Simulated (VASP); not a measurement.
A run of VASP 6.6.1 is set up as follows.

File INCAR:

```
SYSTEM = BaHfH6
  PREC = Accurate
  ENCUT = 520
  EDIFF = 1E-6
  ISMEAR = 0
  SIGMA = 0.1
  LREAL = .FALSE.
  LASPH = .TRUE.
  NELM = 80
  ALGO = Normal
  ISIF = 2
  LWAVE = .FALSE.
  LCHARG = .TRUE.
  GGA = PE
  LELF = .TRUE.
  LVHAR = .TRUE.
  NBANDS = 23
```

Contents of KPOINTS:

```
Automatic mesh
0
G
  3 3 3
  0 0 0
```

POSCAR

```
BaHfH6
1.0
    3.6086374249      2.2201300489      3.2769740412
   -3.6170696461      2.2215359246      3.2671891153
   -0.0031270847     -2.8003425074      1.9008624266
Ba Hf H
1 1 6
Direct
    0.5553919903      0.5554104979      0.6875737015
   -0.0023293874     -0.0023240021      0.1874826925
    0.7673976881      0.0551064884      0.6875550453
    0.0550576793      0.7674162101      0.6875562925
    0.1582327318      0.1581463057      0.6873240553
    0.8640241911      0.3400391409      0.1874253505
    0.3400782074      0.8640885384      0.1874890081
    0.7621468994      0.7621168206      0.1875938542
```

Potentials or basis: VASP PAW PBE potentials, release 64 (Ba_sv, Hf_pv, H).

Command:

```sh
$ cat potpaw_PBE.64/Ba_sv/POTCAR potpaw_PBE.64/Hf_pv/POTCAR potpaw_PBE.64/H/POTCAR > POTCAR
$ mpirun -np 1 vasp_std > vasp.out
```

Predict the pressure.

0.5 GPa.

Estimate the band gap on the k mesh.

2.55 eV (least direct gap 2.71 eV).

What does it give for the largest force?

0.099 eV/Å.

Stress tensor (GPa, compression positive):
```
 0.52  0.00  0.00
 0.00  0.61 -0.24
 0.00 -0.24  0.43
```

Caveat: the k points lie up to 0.62 Å⁻¹ apart; spin-orbit coupling is left out, which moves the levels of the heavy elements. A k mesh can miss the band edges.

The PBE single point behind this (8 atoms in its input) took 18 s (wall time) on one MPI rank of Intel Xeon 6975P-C (Granite Rapids). The host was shared with other jobs.
